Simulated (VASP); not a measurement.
# MoHS2 in VASP: a series of runs

The runs below take MoHS2 through single point, with PBE+D3(BJ).

Everything below comes from runs of VASP 6.6.1. Logs are shortened: lines on timing, memory, paths and dates and some standing lists are left out, and cuts for length are marked.

**1. The cell of the first run**

The cell holds a slab with vacuum, 4 atoms: a = 3.135 Å, b = 3.135 Å, c = 18.719 Å, α = 90.00°, β = 90.00°, γ = 120.00°.

**2. Single point, PBE+D3(BJ), collinear spin, ferromagnetic start**

Contents of INCAR:

```
SYSTEM = MoHS2
ALGO = Normal ; DIPOL = 0.5 0.5 0.334
EDIFF = 1E-6 ; ENCUT = 400
GGA = PE ; GGA_COMPAT = .False.
IDIPOL = 3 ; ISIF = 2
ISMEAR = 0 ; ISPIN = 2
IVDW = 12 ; LASPH = .True.
LCHARG = .True. ; LDIPOL = .True.
LELF = .True. ; LMAXMIX = 4
LORBIT = 11 ; LREAL = .False.
LVACPOTAV = .True. ; LVHAR = .True.
LWAVE = .False. ; MAGMOM = 0 0 0 1
NBANDS = 26 ; NELM = 200
NELMDL = -8 ; PREC = Accurate
SIGMA = 0.1
```

Contents of KPOINTS:

```
k-points
0
Gamma
  9 9 1
  0 0 0
```

Contents of POSCAR:

```
MoHS2
1.0
    3.1346592530      0.0000000000      0.0000000000
   -1.5673296265      2.7146945453      0.0000000000
    0.0000000000      0.0000000000     18.7187883246
S Mo H
2 1 1
Direct
    0.0000000000      0.0000000000      0.2136890450
    0.2984541695      0.6492270848      0.3970342953
    0.6666666667      0.3333333333      0.2996665203
    0.3333333333      1.1666666666      0.4261565059
```

Potentials or basis: VASP PAW PBE potentials, release 64 (S, Mo_sv, H).

Command:

```console
cat potpaw_PBE.64/S/POTCAR potpaw_PBE.64/Mo_sv/POTCAR potpaw_PBE.64/H/POTCAR > POTCAR
mpirun -np 1 vasp_std > vasp.out
```

OUTCAR:

```text
SYSTEM = MoHS2
   EDIFF = 1E-6
   ENCUT = 400
   GGA = PE
   ISIF = 2
   ISMEAR = 0
   ISPIN = 2
   IVDW = 12
   LASPH = .True.
   LORBIT = 11
   LREAL = .False.
   NELM = 200
   NELMDL = -8
   PREC = Accurate
 IVDW          = 12

 ion  position               nearest neighbor table
   1  0.000  0.000  0.214-   3 2.42   3 2.42   3 2.42
   2  0.298  0.649  0.397-   4 1.66   4 1.66   3 2.50   3 2.60   3 2.60
   3  0.667  0.333  0.300-   1 2.42   1 2.42   1 2.42   2 2.50   2 2.60   2 2.60
   4  0.333  0.167  0.426-   2 1.66   2 1.66

  LATTYP: Found a hexagonal cell.
 ALAT       =     3.1346592530
 C/A-ratio  =     5.9715544223

  Lattice vectors:

 A1 = (   3.1346592530,   0.0000000000,   0.0000000000)
 A2 = (  -1.5673296265,   2.7146945453,   0.0000000000)
 A3 = (   0.0000000000,   0.0000000000,  18.7187883246)

Analysis of symmetry for initial positions (statically):
=====================================================================
 Subroutine PRICEL returns:
 Original cell was already a primitive cell.

 Routine SETGRP: Setting up the symmetry group for a
 hexagonal supercell.

 Subroutine GETGRP returns: Found  2 space group operations
 (whereof  2 operations were pure point group operations)
 out of a pool of 24 trial point group operations.

The static configuration has the point symmetry C_1h.

Analysis of symmetry for dynamics (positions and initial velocities):
=====================================================================
 Subroutine PRICEL returns:
 Original cell was already a primitive cell.

 Routine SETGRP: Setting up the symmetry group for a
 hexagonal supercell.

 Subroutine GETGRP returns: Found  2 space group operations
 (whereof  2 operations were pure point group operations)
 out of a pool of 24 trial point group operations.

The dynamic configuration has the point symmetry C_1h.

Analysis of structural, dynamic, and magnetic symmetry:
=====================================================================
 Subroutine PRICEL returns:
 Original cell was already a primitive cell.

 Routine SETGRP: Setting up the symmetry group for a
 hexagonal supercell.

 Subroutine GETGRP returns: Found  2 space group operations
 (whereof  2 operations were pure point group operations)
 out of a pool of 24 trial point group operations.

The overall configuration has the point symmetry C_1h.

 Subroutine INISYM returns: Found  2 space group operations
 (whereof  2 operations are pure point group operations),
 and found     1 'primitive' translations

----------------------------------------------------------------------------------------

                                     Primitive cell

  volume of cell :     159.2902

  direct lattice vectors                    reciprocal lattice vectors
     3.134659253  0.000000000  0.000000000     0.319013940  0.184182784  0.000000000
    -1.567329627  2.714694545  0.000000000     0.000000000  0.368365569  0.000000000
     0.000000000  0.000000000 18.718788325     0.000000000  0.000000000  0.053422261

  length of vectors
     3.134659253  3.134659253 18.718788325     0.368365569  0.368365569  0.053422261

  position of ions in fractional coordinates (direct lattice)
     0.000000000  0.000000000  0.213689045
     0.298454169  0.649227085  0.397034295
     0.666666667  0.333333333  0.299666520
     0.333333333  0.166666667  0.426156506

  ion indices of the primitive-cell ions
   primitive index   ion index
                 1           1
                 2           2
                 3           3
                 4           4

----------------------------------------------------------------------------------------

 KPOINTS: k-points

Automatic generation of k-mesh.
 Grid dimensions read from file:
 generate k-points for:    9    9    1

 Generating k-lattice:

  Cartesian coordinates                     Fractional coordinates (reciprocal lattice)
     0.035445993  0.020464754  0.000000000     0.111111111  0.000000000  0.000000000
     0.000000000  0.040929508  0.000000000     0.000000000  0.111111111  0.000000000
     0.000000000  0.000000000  0.053422261     0.000000000  0.000000000  1.000000000

  Length of vectors
     0.040929508  0.040929508  0.053422261

  Shift w.r.t. Gamma in fractional coordinates (k-lattice)
     0.000000000  0.000000000  0.000000000

 Subroutine IBZKPT returns following result:
 ===========================================

 Found     25 irreducible k-points:

 Following reciprocal coordinates:
            Coordinates               Weight
  0.000000  0.000000  0.000000      1.000000
  0.111111  0.000000  0.000000      2.000000
  0.000000  0.111111  0.000000      4.000000
  0.222222 -0.000000  0.000000      2.000000
  0.000000  0.222222  0.000000      4.000000
  0.333333 -0.000000  0.000000      2.000000
[... 16 lines left out ...]
 -0.222222 -0.444444  0.000000      4.000000
  0.444444  0.333333  0.000000      4.000000
   k-points           NKPTS =     25   k-points in BZ     NKDIM =     25   number of bands    NBANDS=     26
   number of dos      NEDOS =    301   number of ions     NIONS =      4
   total plane-waves  NPLWV =  50400
   dimension x,y,z NGX =    20 NGY =   20 NGZ =  126
   dimension x,y,z NGXF=    40 NGYF=   40 NGZF=  252
   ions per type =               2   1   1
   NGX,Y,Z   is equivalent  to a cutoff of  10.61, 10.61, 11.19 a.u.
   NGXF,Y,Z  is equivalent  to a cutoff of  21.21, 21.21, 22.38 a.u.
 SYSTEM =  MoHS2
   PREC   = accura    normal or accurate (medium, high low for compatibility)
   ISTART =      0    job   : 0-new  1-cont  2-samecut
   ICHARG =      2    charge: 1-file 2-atom 10-const
   ISPIN  =      2    spin polarized calculation?
   LNONCOLLINEAR =      F non collinear calculations
   LSORBIT =      F    spin-orbit coupling
   LASPH  =      T    aspherical Exc in radial PAW
   ENCUT  =  400.0 eV  29.40 Ry    5.42 a.u.   5.11  5.11 30.53*2*pi/ulx,y,z
   NELM   =    200;   NELMIN=  2; NELMDL= -8     # of ELM steps
   EDIFF  = 0.1E-05   stopping-criterion for ELM
   LREAL  =      F    real-space projection
[... 7 lines left out ...]
   TEBEG  =    0.0;   TEEND  =   0.0 temperature during run
   PSTRESS=    0.0 pullay stress
   NELECT =      27.0000    total number of electrons
   NUPDOWN=      -1.0000    fix difference up-down
   EMIN   =  10.00;   EMAX   =-10.00  energy-range for DOS
   EFERMI =   0.00;   METHOD = LEGACY
   ISMEAR =     0;   SIGMA  =   0.10  broadening in eV -4-tet -1-fermi 0-gaus
   EFERMI_NEDOS =   21; number of points for ismear=-14 and -15
   IALGO  =     38    algorithm
   IMIX   =      4    mixing-type and parameters
     AMIX     =   0.40;   BMIX     =  1.00
     AMIX_MAG =   1.60;   BMIX_MAG =  1.00
  volume/ion in A,a.u.               =      39.82       268.74
  Fermi-wavevector in a.u.,A,eV,Ry     =   0.906010  1.712111 11.168402  0.820854
  Thomas-Fermi vector in A             =   2.029647
   LORBIT       =     11    0 simple, 1 ext, 2 COOP (PROOUT), +10 PAW based schemes
   GGA     = PE    functional components
   LHFCALC =     F    Hartree Fock is set to
   AEXX    =    0.0000 exact exchange contribution
   IVDW    =    12    specifies the selected vdW correction
   LEPSILON=     F    determine dielectric tensor
   LRPA    =     F    only Hartree local field effects (RPA)
 spin polarized calculation
 Gauss-broadening in eV      SIGMA  =   0.10
  energy-cutoff  :      400.00
  volume of cell :      159.29
 maximum number of plane-waves:      2921
   NGX = 11   NGY = 11   NGZ = 61

 dipolmoment           0.000000      0.000000      0.000009 electrons x Angstroem

 number of electron      26.9999993 magnetization       0.0000256

 dipolmoment           0.000000      0.000000     -0.063880 electrons x Angstroem

 Free energy of the ion-electron system (eV)
  ---------------------------------------------------
  ext. energy  EPLUGINS =         0.00000000
  ---------------------------------------------------
  free energy    TOTEN  =       -23.16863755 eV

  energy without entropy =      -23.16205131  energy(sigma->0) =      -23.16534443

 E-fermi :  -0.2327     XC(G=0):  -4.3883

 val. band max:       -0.2985100630   @ k =   0.0000   0.0000   0.0000
 cond. band min:      -0.2035391710   @ k =   0.1111   0.0000   0.0000
 fundamental gap:      0.0949708919
 Fermi energy:        -0.2326899719

 spin component 1

 k-point     1 :       0.0000    0.0000    0.0000
  band No.  band energies     occupation
      1     -61.7275      1.00000
      2     -35.8676      1.00000
      3     -35.6671      1.00000
      4     -35.6058      1.00000
      5     -16.2120      1.00000
      6     -14.3549      1.00000
[... 17 lines left out ...]
     24       6.9883      0.00000
     25       8.2229      0.00000
[... 621 lines left out ...]
      3     -35.8291      1.00000
      4     -35.7797      1.00000
      5     -13.8208      1.00000
      6     -12.8085      1.00000
[... 17 lines left out ...]
     24       9.3582      0.00000
     25       9.6020      0.00000

 [... further k-points ...]

 spin component 2

 k-point     1 :       0.0000    0.0000    0.0000
  band No.  band energies     occupation
      1     -61.7275      1.00000
      2     -35.8676      1.00000
      3     -35.6671      1.00000
      4     -35.6058      1.00000
      5     -16.2120      1.00000
      6     -14.3549      1.00000
[... 17 lines left out ...]
     24       6.9889      0.00000
     25       8.2185      0.00000
[... 621 lines left out ...]
      3     -35.8291      1.00000
      4     -35.7797      1.00000
      5     -13.8208      1.00000
      6     -12.8085      1.00000
[... 17 lines left out ...]
     24       9.3619      0.00000
     25       9.5930      0.00000

 [... further k-points ...]

 [bands above 25 left out]

------------------------ aborting loop because EDIFF is reached ----------------------------------------

 Edisp (eV)   -1.04758

 E8    (eV) :    -0.4384

  FORCE on cell =-STRESS in cart. coord.  units (eV):
  Direction    XX          YY          ZZ          XY          YZ          ZX
  --------------------------------------------------------------------------------------
  -------------------------------------------------------------------------------------
  Total      -0.92522    -2.14247    -1.20247     1.05417    -0.21975    -0.38061
  in kB      -9.30609   -21.54945   -12.09470    10.60306    -2.21025    -3.82827
  external pressure =      -14.32 kB  Pullay stress =        0.00 kB

 VOLUME and BASIS-vectors are now :
 -----------------------------------------------------------------------------
  energy-cutoff  :      400.00
  volume of cell :      159.29
      direct lattice vectors                 reciprocal lattice vectors
     3.134659253  0.000000000  0.000000000     0.319013940  0.184182784  0.000000000
    -1.567329627  2.714694545  0.000000000     0.000000000  0.368365569  0.000000000
     0.000000000  0.000000000 18.718788325     0.000000000  0.000000000  0.053422261

 POSITION                                       TOTAL-FORCE (eV/Angst)
 -----------------------------------------------------------------------------------
      0.00000      0.00000      4.00000        -0.261681     -0.151082      0.650736
     -0.08200      1.76245      7.43200         0.006433      0.003714      0.022410
      1.56733      0.90490      5.60939         0.597921      0.345210     -0.662499
      0.78366      0.45245      7.97713        -0.342673     -0.197842     -0.010646
 -----------------------------------------------------------------------------------
    total drift:                               -0.000075     -0.000043     -0.000119

  FREE ENERGIE OF THE ION-ELECTRON SYSTEM (eV)
  ---------------------------------------------------
  free  energy   TOTEN  =       -24.2162148249 eV

  energy  without entropy=      -24.2096285813  energy(sigma->0) =      -24.21292170

 vacuum level on the upper side and lower side of the slab         3.702         5.058

 total charge

# of ion       s       p       d       tot
------------------------------------------
    1        1.367   2.309   0.000   3.676
    2        1.342   2.364   0.000   3.706
    3        2.262   6.169   3.936  12.367
    4        0.445   0.033   0.000   0.479
--------------------------------------------------
tot          5.416  10.875   3.936  20.228

 magnetization (x)

# of ion       s       p       d       tot
------------------------------------------
    1       -0.000   0.000   0.000  -0.000
    2        0.000  -0.000   0.000  -0.000
    3       -0.000  -0.000   0.000   0.000
    4        0.000   0.000   0.000   0.000
--------------------------------------------------
tot          0.000  -0.000   0.000   0.000
```

It took 1.9 min on 1 thread of Intel Xeon 6975P-C (Granite Rapids), shared host; peak memory 0.33 GiB.

Results:

```
Free energy                                           : -24.2162 eV
Largest force                                         : 0.957 eV/Å
Net moment                                            : 0.00 μB per cell
Valence electrons inside the program's atomic spheres : S 3.68, 3.71; Mo 12.37; H 0.48
Dispersion energy per atom                            : -0.262 eV
```

Forces in eV/Å, atoms in the order of the input:
```
S   -0.262 -0.151  0.651
S    0.006  0.004  0.022
Mo   0.598  0.345 -0.662
H   -0.343 -0.198 -0.011
```

**3. Single point, PBE+D3(BJ), collinear spin, ferromagnetic start**

Contents of INCAR:

```
PREC = Accurate
ENCUT = 400
EDIFF = 1E-6
ISMEAR = 0
SIGMA = 0.1
LREAL = False
LASPH = True
NELM = 200
ALGO = Normal
ISIF = 2
LWAVE = False
LCHARG = True
ISPIN = 2
MAGMOM = 0 0 0 1
LORBIT = 11
LMAXMIX = 4
LDIPOL = True
IDIPOL = 3
DIPOL = 0.5 0.5 0.335
GGA = PE
IVDW = 12
LELF = True
LVHAR = True
LVACPOTAV = True
NBANDS = 26
GGA_COMPAT = False
NELMDL = -8
```

Contents of KPOINTS:

```
regular mesh
0
Gamma
  9 9 1
```

Contents of POSCAR:

```
MoHS2
1.0
    3.1346592530      0.0000000000      0.0000000000
   -1.5673296265      2.7146945453      0.0000000000
    0.0000000000      0.0000000000     18.7187883246
S Mo H
2 1 1
Direct
    0.0000000000      0.0000000000      0.2136890450
    0.2674335598      0.5348671197      0.3986735037
    0.6666666666      0.3333333333      0.2996665203
    0.5000000000      1.0000000000      0.4264813322
```

Potentials or basis: VASP PAW PBE potentials, release 64 (S, Mo_sv, H).

Command:

```console
cat potpaw_PBE.64/S/POTCAR potpaw_PBE.64/Mo_sv/POTCAR potpaw_PBE.64/H/POTCAR > POTCAR
mpirun -np 1 vasp_std > vasp.out
```

Run time: 1.8 min. Hardware: 1 thread of Intel Xeon 6975P-C (Granite Rapids), shared host; peak memory 0.32 GiB.

Results (log left out):

* Free energy: -24.3767 eV
* Largest force: 0.909 eV/Å
* Net moment: 0.00 μB per cell
* Valence electrons inside the program's atomic spheres: S 3.68, 3.76; Mo 12.37; H 0.59
* Dispersion energy per atom: -0.261 eV

Forces in eV/Å, atoms in the order of the input:
```
S    0.000 -0.478  0.631
S    0.000  0.039  0.027
Mo   0.000  0.647 -0.639
H    0.000 -0.209 -0.018
```

Levels at points of the mesh, in eV from the Fermi level:
Spin up:
| k point | band 10 | band 11 | band 12 | band 13 | band 14 | band 15 | band 16 | band 17 | band 18 | band 19 |
| --- | --- | --- | --- | --- | --- | --- | --- | --- | --- | --- |
| (0.00, 0.00, 0.00) | -2.79 | -1.76 | -1.11 | -1.09 | -0.35 | 0.33 | 2.43 | 3.09 | 3.34 | 4.40 |
Spin down:
| k point | band 12 | band 13 | band 14 | band 15 | band 16 | band 17 |
| --- | --- | --- | --- | --- | --- | --- |
| (0.00, 0.00, 0.00) | -1.11 | -1.09 | -0.35 | 0.33 | 2.43 | 3.09 |
